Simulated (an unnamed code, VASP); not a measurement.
**ZnS (Wurtzite-2H) in two plane-wave programs**

Aim: how closely do two programs agree when they are given the same cell, functional and k mesh? The cell is taken from a series of runs on this material, whose earlier steps may have relaxed, scaled, displaced or heated it; both programs get it as it stands.

Method: plane waves, with VASP 6.6.1 beside it; PBE0, in unnamed-code development build.

## (1) Starting point

It takes space group P6_3mc (No. 186, hexagonal). The conventional cell has a = 3.811 Å, b = 3.811 Å, c = 6.234 Å, α = 90.00°, β = 90.00°, γ = 120.00°. Zn has 4 S at 2.33 to 2.34 Å nearest. S has 4 Zn at 2.33 to 2.34 Å nearest. Farther neighbours and most contacts between anions are not listed.

Coordinates:

```cif
data_structure
_symmetry_space_group_name_H-M 'P 1'
_symmetry_Int_Tables_number 1
_cell_length_a 3.8110
_cell_length_b 3.8110
_cell_length_c 6.2340
_cell_angle_alpha 90.000
_cell_angle_beta 90.000
_cell_angle_gamma 120.000
_cell_volume 78.41
loop_
_atom_site_label
_atom_site_type_symbol
_atom_site_fract_x
_atom_site_fract_y
_atom_site_fract_z
_atom_site_occupancy
Zn1 Zn 0.66667 0.33333 0.50504 1
Zn2 Zn 0.33333 0.66667 0.00504 1
S3 S 0.66667 0.33333 0.87996 1
S4 S 0.33333 0.66667 0.37996 1
```

## (2) VASP: single point, PBE0

A single point takes one fixed geometry, so differences don't come from the geometry; what else differs is listed under the comparison.

Lines of VASP's logs that name or quote its potential files are left out.

The run reads the wave functions of an earlier VASP run, which isn't shown here.

INCAR

```
SYSTEM = ZnS
PREC = Accurate
ENCUT = 400
EDIFF = 1E-06
NELM = 100
ISMEAR = 0
SIGMA = 0.01
LREAL = .FALSE.
ALGO = Normal
LHFCALC = .TRUE.
AEXX = 0.25
GGA = PE
LASPH = .TRUE.
NBANDS = 24
PRECFOCK = Fast
LORBIT = 11
LWAVE = .FALSE.
LCHARG = .FALSE.
KPAR = 4
NCORE = 2
ISIF = 2
```

POSCAR

```
ZnS
1.0
    3.8110000000      0.0000000000      0.0000000000
   -1.9055000000      3.3004228138      0.0000000000
    0.0000000000      0.0000000000      6.2340000000
Zn S
2 2
Direct
    0.6666666667      0.3333333333      0.5050426937
    0.3333333333      0.6666666667      0.0050426937
    0.6666666667      0.3333333333      0.8799573063
    0.3333333333      0.6666666667      0.3799573063
```

KPOINTS

```
Automatic mesh
0
Gamma
4 4 3
0 0 0
```

PAW data sets: Zn and S (PBE family, release 64).

Started as:

```sh
mpirun -np 8 vasp_std
```

Numbers of over 12 decimals in the logs are rounded to 6 here.

The program printed:

```text
[banner, memory and clock lines left out]
running    8 mpi-ranks, on    1 nodes
 distrk:  each k-point on    2 cores,    4 groups
 distr:  one band on    2 cores,    1 groups

 POSCAR found type information on POSCAR ZnS
 POSCAR found :  2 types and       4 ions
 LDA part: xc-table for (Slater+PW92), standard interpolation
 found WAVECAR, reading the header
 POSCAR, INCAR and KPOINTS ok, starting setup
 FFT: planning ... GRIDC
 FFT: planning ... GRID_SOFT
 FFT: planning ... GRID
 reading WAVECAR
 the WAVECAR file was read successfully
 initial charge from wavefunction
 entering main loop
       N       E                     dE             d eps       ncg     rms          rms(c)
DAV:   1    -0.178626573769E+02   -0.17863E+02   -0.11843E+00   456   0.326E+01    0.225E+00
DAV:   2    -0.178499779438E+02    0.12679E-01   -0.49672E-01   440   0.112E+01    0.113E+00
DAV:   3    -0.178530654989E+02   -0.30876E-02   -0.57857E-02   496   0.345E+00    0.747E-01
DAV:   4    -0.178539482038E+02   -0.88270E-03   -0.77323E-03   448   0.781E-01    0.401E-01
DAV:   5    -0.178538365855E+02    0.11162E-03   -0.28216E-04   576   0.196E-01    0.230E-01
DAV:   6    -0.178538012648E+02    0.35321E-04   -0.99183E-05   472   0.724E-02    0.127E-01
DAV:   7    -0.178537861149E+02    0.15150E-04   -0.11256E-05   456   0.309E-02    0.694E-02
DAV:   8    -0.178537786253E+02    0.74895E-05   -0.19834E-06   376   0.113E-02    0.362E-02
DAV:   9    -0.178537752374E+02    0.33879E-05   -0.87083E-07   288   0.694E-03    0.195E-02
DAV:  10    -0.178537736144E+02    0.16230E-05   -0.35777E-07   256   0.476E-03    0.106E-02
DAV:  11    -0.178537727748E+02    0.83956E-06   -0.10328E-07   232   0.275E-03
   1 F= -.17853773E+02 E0= -.17853773E+02  d E =-.215972E-39
```

From OUTCAR (step 2):

```text
ion  position               nearest neighbor table
   1  0.667  0.333  0.505-   4 2.33   4 2.33   4 2.33   3 2.34
   2  0.333  0.667  0.005-   3 2.33   3 2.33   3 2.33   4 2.34
   3  0.667  0.333  0.880-   2 2.33   2 2.33   2 2.33   1 2.34
   4  0.333  0.667  0.380-   1 2.33   1 2.33   1 2.33   2 2.34

  LATTYP: Found a hexagonal cell.
 ALAT       =     3.8110000000
 C/A-ratio  =     1.6357911309

 Subroutine GETGRP returns: Found 12 space group operations
 (whereof  6 operations were pure point group operations)

The static configuration has the point symmetry C_3v.
 The point group associated with its full space group is C_6v.

 Found      8 irreducible k-points:

   k-points           NKPTS =      8   k-points in BZ     NKDIM =     48   number of bands    NBANDS=     24

   dimension x,y,z NGX =    28 NGY =   28 NGZ =   42
   dimension x,y,z NGXF=    56 NGYF=   56 NGZF=   84

   ENCUT  =  400.0 eV  29.40 Ry    5.42 a.u.   6.21  6.21 10.17*2*pi/ulx,y,z

   NELECT =      36.0000    total number of electrons

 k-points in reciprocal lattice and weights: Automatic mesh
   0.00000000  0.00000000  0.00000000       0.021
   0.25000000  0.00000000  0.00000000       0.125
   0.50000000  0.00000000  0.00000000       0.062
   0.25000000  0.25000000  0.00000000       0.125
   0.00000000  0.00000000  0.33333333       0.042
   0.25000000  0.00000000  0.33333333       0.250
   0.50000000  0.00000000  0.33333333       0.125
   0.25000000  0.25000000  0.33333333       0.250

  exchange ACFDT corr.  =         0.00000000  see jH, gK, PRB 81, 115126

 average (electrostatic) potential at core
       1 -28.2631       2 -28.2631       3 -84.4620       4 -84.4620

 E-fermi :   1.1618

 k-point     1 :       0.0000    0.0000    0.0000
  band No.  band energies     occupation
    ...
     14       0.0975      2.00000
     15       0.0975      2.00000
     16       1.0247      2.00000
     17       1.0707      2.00000
     18       1.0707      2.00000
     19       5.2343      0.00000
     20       6.1282      0.00000
     21       9.4052      0.00000
     22       9.4052      0.00000
     23       9.7244      0.00000
    ...

 k-point     2 :       0.2500    0.0000    0.0000
  band No.  band energies     occupation
    ...
     14      -2.1611      2.00000
     15      -1.2998      2.00000
     16      -0.6927      2.00000
     17       0.4164      2.00000
     18       0.5887      2.00000
     19       6.9922      0.00000
     20       7.1350      0.00000
     21       8.9835      0.00000
     22       9.6712      0.00000
     23      10.1536      0.00000
    ...

 k-point     3 :       0.5000    0.0000    0.0000
  band No.  band energies     occupation
    ...
     14      -3.3843      2.00000
     15      -2.4454      2.00000
     16      -1.3357      2.00000
     17      -0.7237      2.00000
     18       0.1226      2.00000
     19       6.5783      0.00000
     20       7.3695      0.00000
     21       8.0082      0.00000
     22       9.9975      0.00000
     23      10.7421      0.00000
    ...

  Total        0.5447161      0.5447161      0.4741690      0.0000000      0.0000000      0.0000000
  in kB       11.1302642     11.1302642      9.6887641      0.0000000      0.0000000      0.0000000
  external PRESSURE =      10.6497642 kB  Pullay stress =       0.0000000 kB

  energy-cutoff  :      400.00
  volume of cell :       78.41
      direct lattice vectors                 reciprocal lattice vectors
     3.811000000  0.000000000  0.000000000     0.262398321  0.151495741  0.000000000
    -1.905500000  3.300422814  0.000000000     0.000000000  0.302991482  0.000000000
     0.000000000  0.000000000  6.234000000     0.000000000  0.000000000  0.160410651

 POSITION                                       TOTAL-FORCE (eV/Angst)
 -----------------------------------------------------------------------------------
      1.90550      1.10014      3.14844         0.000000      0.000000      0.007908
     -0.00000      2.20028      0.03144        -0.000000      0.000000      0.007908
      1.90550      1.10014      5.48565         0.000000     -0.000000     -0.007908
     -0.00000      2.20028      2.36865        -0.000000      0.000000     -0.007908
 -----------------------------------------------------------------------------------
    total drift:                               -0.000000     -0.000000     -0.001568

  FREE ENERGIE OF THE ION-ELECTRON SYSTEM (eV)
  ---------------------------------------------------
  free  energy   TOTEN  =       -17.8537727748 eV

  energy  without entropy=      -17.8537727748  energy(sigma->0) =      -17.85377277

 total charge
# of ion       s       p       d       tot
------------------------------------------
    1        0.485   0.476   9.838  10.800
    2        0.485   0.476   9.838  10.800
    3        1.303   2.478   0.000   3.781
    4        1.303   2.478   0.000   3.781
--------------------------------------------------
tot          3.578   5.909  19.677  29.163

[... 3 further parts left out ...]
```

The k-mesh is coarse for unscreened exact exchange, which converges slowly with it.

## (3) the unnamed code: single point, PBE0

The unnamed code runs on its PAW soft_1 files.

The same cell, functional and mesh now go to the unnamed code, which takes its cutoff from its data sets.

input.yaml

```yaml
crystal:
  lattice:
    - [3.811, 0.0, 0.0]
    - [-1.9055, 3.3004228138, 0.0]
    - [0.0, 0.0, 6.234]
  atoms:
    - { symbol: Zn, position: [0.6666666667, 0.3333333333, 0.5050426937] }
    - { symbol: Zn, position: [0.3333333333, 0.6666666667, 0.0050426937] }
    - { symbol: S, position: [0.6666666667, 0.3333333333, 0.8799573063] }
    - { symbol: S, position: [0.3333333333, 0.6666666667, 0.3799573063] }
kpoints:
  mp_grid: { grid: [4, 4, 3] }
scf:
  occupations: { method: fixed }
hamiltonian:
  xc: pbe0
  pseudopotentials: { kind: paw, paw: { folder: soft_1 } }
output:
  efg: { quadrupole_moments_barn: { Zn: 0.122, S: -0.0694 } }
```

Started as:

```sh
dft run input.yaml --threads 4 --pin off --max-ram 8192MiB --backend cpu --events-out ev --progress --plain --runs-dir out
```

The program printed:

```text
Engine: dft (development build), aarch64-unknown-linux-gnu
Pseudopotentials: kind: paw
Pseudopotential: Zn, paw, valence charge 12, recommended cutoff 420 eV (normal), soft_1/Zn.paw
Pseudopotential: S, paw, valence charge 6, recommended cutoff 420 eV (normal), soft_1/S.paw
Functional definition: PBE0
  parameter a = 0.25
  parameter kappa = 0.804
  parameter beta = 0.066725
  exchange = (1 - a)*pbe_x(kappa = kappa, mu = beta*pi^2/3) + a*exact_x
  correlation = pbe_c(beta = beta)
davidson cushion auto → on  (no smearing: the cushion is to keep the highest requested band from converging to the state above it; pin scf.eigensolver.cushion to override)
Crystal: 4 atoms, lattice volume = 78.411 Å³
Basis set: ecut = 420 eV, 1521 PW (Γ)
Bands: 22, of which v1, the nominal top of the filled ones, is band 18 counted from 1 (17 counted from 0)
Symmetry: 12 space group operations
Space group: P63mc (ITA 186), of the structure as read, at distance tolerance 4.3e-5 Å
k-points: 8 of 48 (time reversal used)
Non-local potential: Zn, projectors of the file, l = 0: 2, l = 1: 2, l = 2: 3, l = 3: 1
Non-local potential: S, projectors of the file, l = 0: 2, l = 1: 2, l = 2: 1
PAW form: soft (Blöchl's): semilocal exchange-correlation on the pseudo side does not see the compensation charge
PAW frozen core: Zn, regenerated for the run's functional, and the local potential with it (the file was generated under x = pbe(κ = 0.804, μ = 0.219515), c = pbe(β = 0.066725))
PAW frozen core: S, regenerated for the run's functional, and the local potential with it (the file was generated under x = pbe(κ = 0.804, μ = 0.219515), c = pbe(β = 0.066725))
PAW one-centre angular grid: Zn, 590 points (default); XC on 64 Gauss nodes
PAW one-centre angular grid: S, 110 points (default); XC on 64 Gauss nodes
Initial density: superposition of atomic densities (chi_scale 0.1, normalization cell, long waves kept (reshape's long-wave potential 0.00 eV rms))
Initial wavefunctions: pseudopotential atomic-orbital guess
Functional: x = pbe(κ = 0.804, μ = 0.219515), c = pbe(β = 0.066725), warm-up for x = 0.75 pbe(κ = 0.804, μ = 0.219515) + 0.25 exact, c = pbe(β = 0.066725)
iter 1 solved again at ethr=2.60e-3 eV; its pass at ethr=1.00e-1 eV (dr2=9.37e-1 eV) is discarded
SCF iter   1: F=—  HF=-8445.592149 eV  |F-HF|=—  |Δ(HF+E_count)|=         —  Δρ=4.20e-2  dr2=8.45e-1  ethr=2.60e-3  ⟨swp⟩=5.9  Hψ=1128  notcnv=0
preconditioner: auto → none  [insulator: Δε(μ)=2.416 eV  Ē_g=11.055 eV  n_scr=22 (ndim 8)  ℏωp=25.2 eV  f_vac=0.006]
SCF iter   2: F=—  HF=-8445.412585 eV  |F-HF|=—  |Δ(HF+E_count)|=   1.80e-1  Δρ=1.44e-2  dr2=9.37e-2  ethr=2.35e-3  ⟨swp⟩=3.1  Hψ=478  notcnv=0  defer=1
SCF iter   3: F=—  HF=-8445.402301 eV  |F-HF|=—  |Δ(HF+E_count)|=   1.03e-2  Δρ=1.06e-2  dr2=4.31e-2  ethr=2.60e-4  ⟨swp⟩=4.1  Hψ=570  notcnv=0
iter 4 solved again at ethr=7.72e-6 eV; its pass at ethr=1.20e-4 eV (dr2=2.78e-3 eV) is discarded
SCF iter   4: F=—  HF=-8445.395085 eV  |F-HF|=—  |Δ(HF+E_count)|=   7.22e-3  Δρ=2.33e-3  dr2=2.95e-3  ethr=7.72e-6  ⟨swp⟩=4.0  Hψ=983  notcnv=0
SCF iter   5: F=—  HF=-8445.395036 eV  |F-HF|=—  |Δ(HF+E_count)|=   4.90e-5  Δρ=6.37e-4  dr2=2.05e-4  ethr=7.72e-6  ⟨swp⟩=3.0  Hψ=425  notcnv=0
SCF iter   6: F=-8445.395092 eV  HF=-8445.395098 eV  |F-HF|=5.66e-6  |Δ(HF+E_count)|=   6.19e-5  Δρ=1.01e-4  dr2=8.73e-6  ethr=5.68e-7  ⟨swp⟩=4.4  Hψ=564  notcnv=0
SCF 1 stopped early in 6 iterations: F = -8445.395092 eV  dr2 = 8.73e-6
  greatest PAW one-centre occupation: 0.983 electrons in one spin orbital (limit 2), on the Zn atom at site 1 (counted from 0), in its partial waves of l = 2
Initial density: handed on by an earlier stage of this run
Initial wavefunctions: those handed on with the density
Functional: x = 0.75 pbe(κ = 0.804, μ = 0.219515) + 0.25 exact, c = pbe(β = 0.066725)
Frozen-core exchange: fock
iter 1 solved again at ethr=3.86e-4 eV; its pass at ethr=1.00e-1 eV (dr2=1.39e-1 eV) is discarded
SCF iter   1: F=—  HF=-8447.331783 eV  |F-HF|=—  |Δ(HF+E_count)|=         —  Δρ=2.14e-2  dr2=1.67e-1  ethr=3.86e-4  ⟨swp⟩=4.2  Hψ=985  notcnv=0
preconditioner: auto → none  [insulator: Δε(μ)=4.097 eV  Ē_g=14.011 eV  n_scr=22 (ndim 8)  ℏωp=25.2 eV  f_vac=0.040]
[...]
SCF 2 stopped early in 5 iterations: F = -8447.276636 eV  dr2 = 3.02e-7
  greatest PAW one-centre occupation: 0.986 electrons in one spin orbital (limit 2), on the Zn atom at site 0 (counted from 0), in its partial waves of l = 2
hybrid outer 1: dexx = +2.126e-2 eV
Frozen-core exchange: fock
[...]
preconditioner: auto → none  [insulator: Δε(μ)=4.140 eV  Ē_g=13.775 eV  n_scr=22 (ndim 8)  ℏωp=25.2 eV  f_vac=0.041]
[...]
SCF iter   5: F=—  HF=-8447.301016 eV  |F-HF|=—  |Δ(HF+E_count)|=   6.24e-7  Δρ=9.64e-6  dr2=1.03e-7  ethr=1.50e-8  ⟨swp⟩=2.2  Hψ=395  notcnv=0
SCF iter   6: F=-8447.301016 eV  HF=-8447.301016 eV  |F-HF|=4.21e-9  |Δ(HF+E_count)|=   2.14e-8  Δρ=2.65e-6  dr2=2.20e-9  ethr=2.86e-10  ⟨swp⟩=4.2  Hψ=690  notcnv=0
SCF 3 converged in 6 iterations: F = -8447.301016 eV  dr2 = 2.20e-9
  greatest PAW one-centre occupation: 0.986 electrons in one spin orbital (limit 2), on the Zn atom at site 1 (counted from 0), in its partial waves of l = 2
hybrid outer 2: dexx = +5.018e-4 eV
Frozen-core exchange: fock
SCF iter   1: F=—  HF=-8447.301622 eV  |F-HF|=—  |Δ(HF+E_count)|=         —  Δρ=3.14e-4  dr2=4.99e-5  ethr=2.79e-7  ⟨swp⟩=4.4  Hψ=612  notcnv=0
preconditioner: auto → none  [insulator: Δε(μ)=4.141 eV  Ē_g=13.755 eV  n_scr=22 (ndim 8)  ℏωp=25.2 eV  f_vac=0.041]
iter 2 solved again at ethr=4.74e-9 eV; its pass at ethr=1.39e-7 eV (dr2=1.71e-6 eV) is discarded
SCF iter   2: F=—  HF=-8447.301604 eV  |F-HF|=—  |Δ(HF+E_count)|=   1.82e-5  Δρ=4.37e-5  dr2=1.65e-6  ethr=4.74e-9  ⟨swp⟩=4.0  Hψ=986  notcnv=0
SCF iter   3: F=—  HF=-8447.301603 eV  |F-HF|=—  |Δ(HF+E_count)|=   8.39e-7  Δρ=4.89e-5  dr2=8.32e-7  ethr=4.58e-9  ⟨swp⟩=4.0  Hψ=583  notcnv=0
SCF iter   4: F=-8447.301603 eV  HF=-8447.301603 eV  |F-HF|=1.30e-8  |Δ(HF+E_count)|=   1.33e-7  Δρ=8.24e-6  dr2=3.26e-8  ethr=2.31e-9  ⟨swp⟩=3.0  Hψ=472  notcnv=0
SCF 4 converged in 4 iterations: F = -8447.301603 eV  dr2 = 3.26e-8
hybrid outer 3: dexx = +1.490e-5 eV, Δε = 4.53e-3 eV (about 9.43e-4 eV left of the loop's levels)
Frozen-core exchange: fock
SCF iter   1: F=—  HF=-8447.301621 eV  |F-HF|=—  |Δ(HF+E_count)|=         —  Δρ=5.57e-5  dr2=1.98e-6  ethr=8.28e-9  ⟨swp⟩=4.9  Hψ=583  notcnv=0
preconditioner: auto → none  [insulator: Δε(μ)=4.141 eV  Ē_g=13.753 eV  n_scr=22 (ndim 8)  ℏωp=25.2 eV  f_vac=0.041]
iter 2 solved again at ethr=2.50e-10 eV; its pass at ethr=5.50e-9 eV (dr2=9.01e-8 eV) is discarded
SCF iter   2: F=-8447.301620 eV  HF=-8447.301620 eV  |F-HF|=2.54e-8  |Δ(HF+E_count)|=   6.37e-7  Δρ=1.27e-5  dr2=8.30e-8  ethr=2.50e-10  ⟨swp⟩=4.0  Hψ=948  notcnv=0
SCF 5 converged in 2 iterations: F = -8447.301620 eV  dr2 = 8.30e-8
hybrid outer 4: dexx = +5.129e-7 eV, Δε = 8.31e-4 eV (about 2.24e-4 eV left of the loop's levels)
hybrid SCF converged: 4 outer / 17 inner (+6 warm-up), |dexx| = 5.13e-7 eV, tail = 1.17e-7 eV
Stability not checked: this state was not tested for a lower state beside it, because the functional holds exact exchange (a hybrid, or Hartree-Fock), whose exchange loop this test does not read (fock_operator; see scf.lower_state_search)
Free energy (F): -8447.301621 eV
Frozen-core exchange: fock
Harris-Foulkes:  -8447.301621 eV  (|F-HF|=2.54e-8)
Internal energy: -8447.301621 eV  (E = F + TS)
E sigma→0 (E₀):  -8447.301621 eV
Fermi energy:    4.762807 eV
--- Per-component energies (eV) ---
  E_band       = -67.568351
  E_kinetic    = 505.162005
  E_local      = -4555.806795  (includes V_loc(G=0)·N_el)
  E_nonlocal   = 1722.622638
  E_hartree    = 1745.792723
  E_xc         = -257.599154
  E_vxc        = -206.878838  (∫ρ·V_xc dr)
  E_exx        = -121.392346  (= α·E_x^exact, valence–valence)
  E_paw        = -4978.035700  (= ΣΔE_a)
  E_vpaw       = -781.467577  (= ΣTr[D̂ρ^β])
  E_aug_tail   = -0.000500  (compensation charges beyond the density's cutoff)
  E_ewald      = -2509.018812
  E_core_change = 0.974318  (= ΣΔE_core)
  E_smearing   = -0.000000  (= −TS)
  E_closure    = -0.000000  (closes the sum)
  Σ components = -8447.301621   (vs F -8447.301621, Δ=0.00e0)
--- PAW observables at the nuclei: V_zz in 10²¹ V/m², potentials from the cell's mean, atoms counted from 1 ---
  atom   1  Zn V_zz =    +0.119256   η = 0.0000   by run symmetry: allowed   C_q = +0.3518 MHz
            electrostatic potential = -3942.830803 V   contact ρ = 170041.887510 e/Å³
  atom   2  Zn V_zz =    +0.119256   η = 0.0000   by run symmetry: allowed   C_q = +0.3518 MHz
            electrostatic potential = -3942.830803 V   contact ρ = 170041.887510 e/Å³
  atom   3  S  V_zz =    +0.485341   η = 0.0000   by run symmetry: allowed   C_q = -0.8144 MHz
            electrostatic potential = -1632.922129 V   contact ρ = 19888.875730 e/Å³
  atom   4  S  V_zz =    +0.485341   η = 0.0000   by run symmetry: allowed   C_q = -0.8144 MHz
            electrostatic potential = -1632.922129 V   contact ρ = 19888.875730 e/Å³
--- Band table (eV; the first three rows and the last of 8) ---
  k-point 0: bands = [... 14 lower, 3.7917, 4.7110, 4.7628, 4.7628, 8.9043]
  k-point 1: bands = [... 14 lower, 4.0181, 4.0181, 4.5019, 4.5019, 10.0902]
  k-point 2: bands = [... 14 lower, 2.3868, 3.0014, 4.1039, 4.2811, 10.6665]
  k-point 7: bands = [... 14 lower, 1.6456, 2.3879, 2.6248, 3.4832, 11.1712]
  guard bands above this table: 3 of the run's 22 bands. The solve was not asked for them (output.publish_guard_bands: true or output.eigenvalues: true publishes all)
fft plans: ranked — 6 lengths (probe disabled); 8 noted on the structural route
```

The job ended after 8.1 s (4 threads of Arm Neoverse V2, shared host; peak memory 0.8 GiB).

## (4) Comparison

Known differences besides the potentials themselves: exact exchange at q = 0 is treated differently, which shows on coarse meshes; VASP keeps PBE cores, the unnamed code makes them for the functional; fixed occupations in the unnamed code, narrow Gaussian smearing in VASP; the cutoff is 420 eV in the unnamed code and 400 eV in VASP; VASP takes a coarser grid for exact exchange (PRECFOCK = Fast). Total energies have different zeros and are not compared.

Compared:

| quantity | unnamed code | VASP | difference |
| --- | --- | --- | --- |
| gap on the k mesh (eV) | 4.141 | 4.164 | -0.022 |

A gap on the mesh is an upper bound, since the band edges may lie between its points.

## (5) Results

```yaml
difference_in_gap_on_the_k_mesh_single_point_pbe0: -0.022 eV
```

The difference in gap on the k mesh is -0.022 eV (single point, PBE0), within the 0.08 eV picked in this series as the mark of a large difference. How closely two codes agree says nothing of how well the functional describes the real material.

[Lines on the potential files, build, host, timing and source positions are cut from VASP's logs without a mark.]

[Logs are printed without paths, hosts, clocks, repeated set-up lines and the standing remarks that a program may print on its own settings, such as how far it seeks lower states.]

[Hosts, paths, dates, database ids (printed as entryN), source tags and the programs' standing remarks are cut or masked in the printed files.]

[VASP runs that did not converge can be left out without a line of their own.]
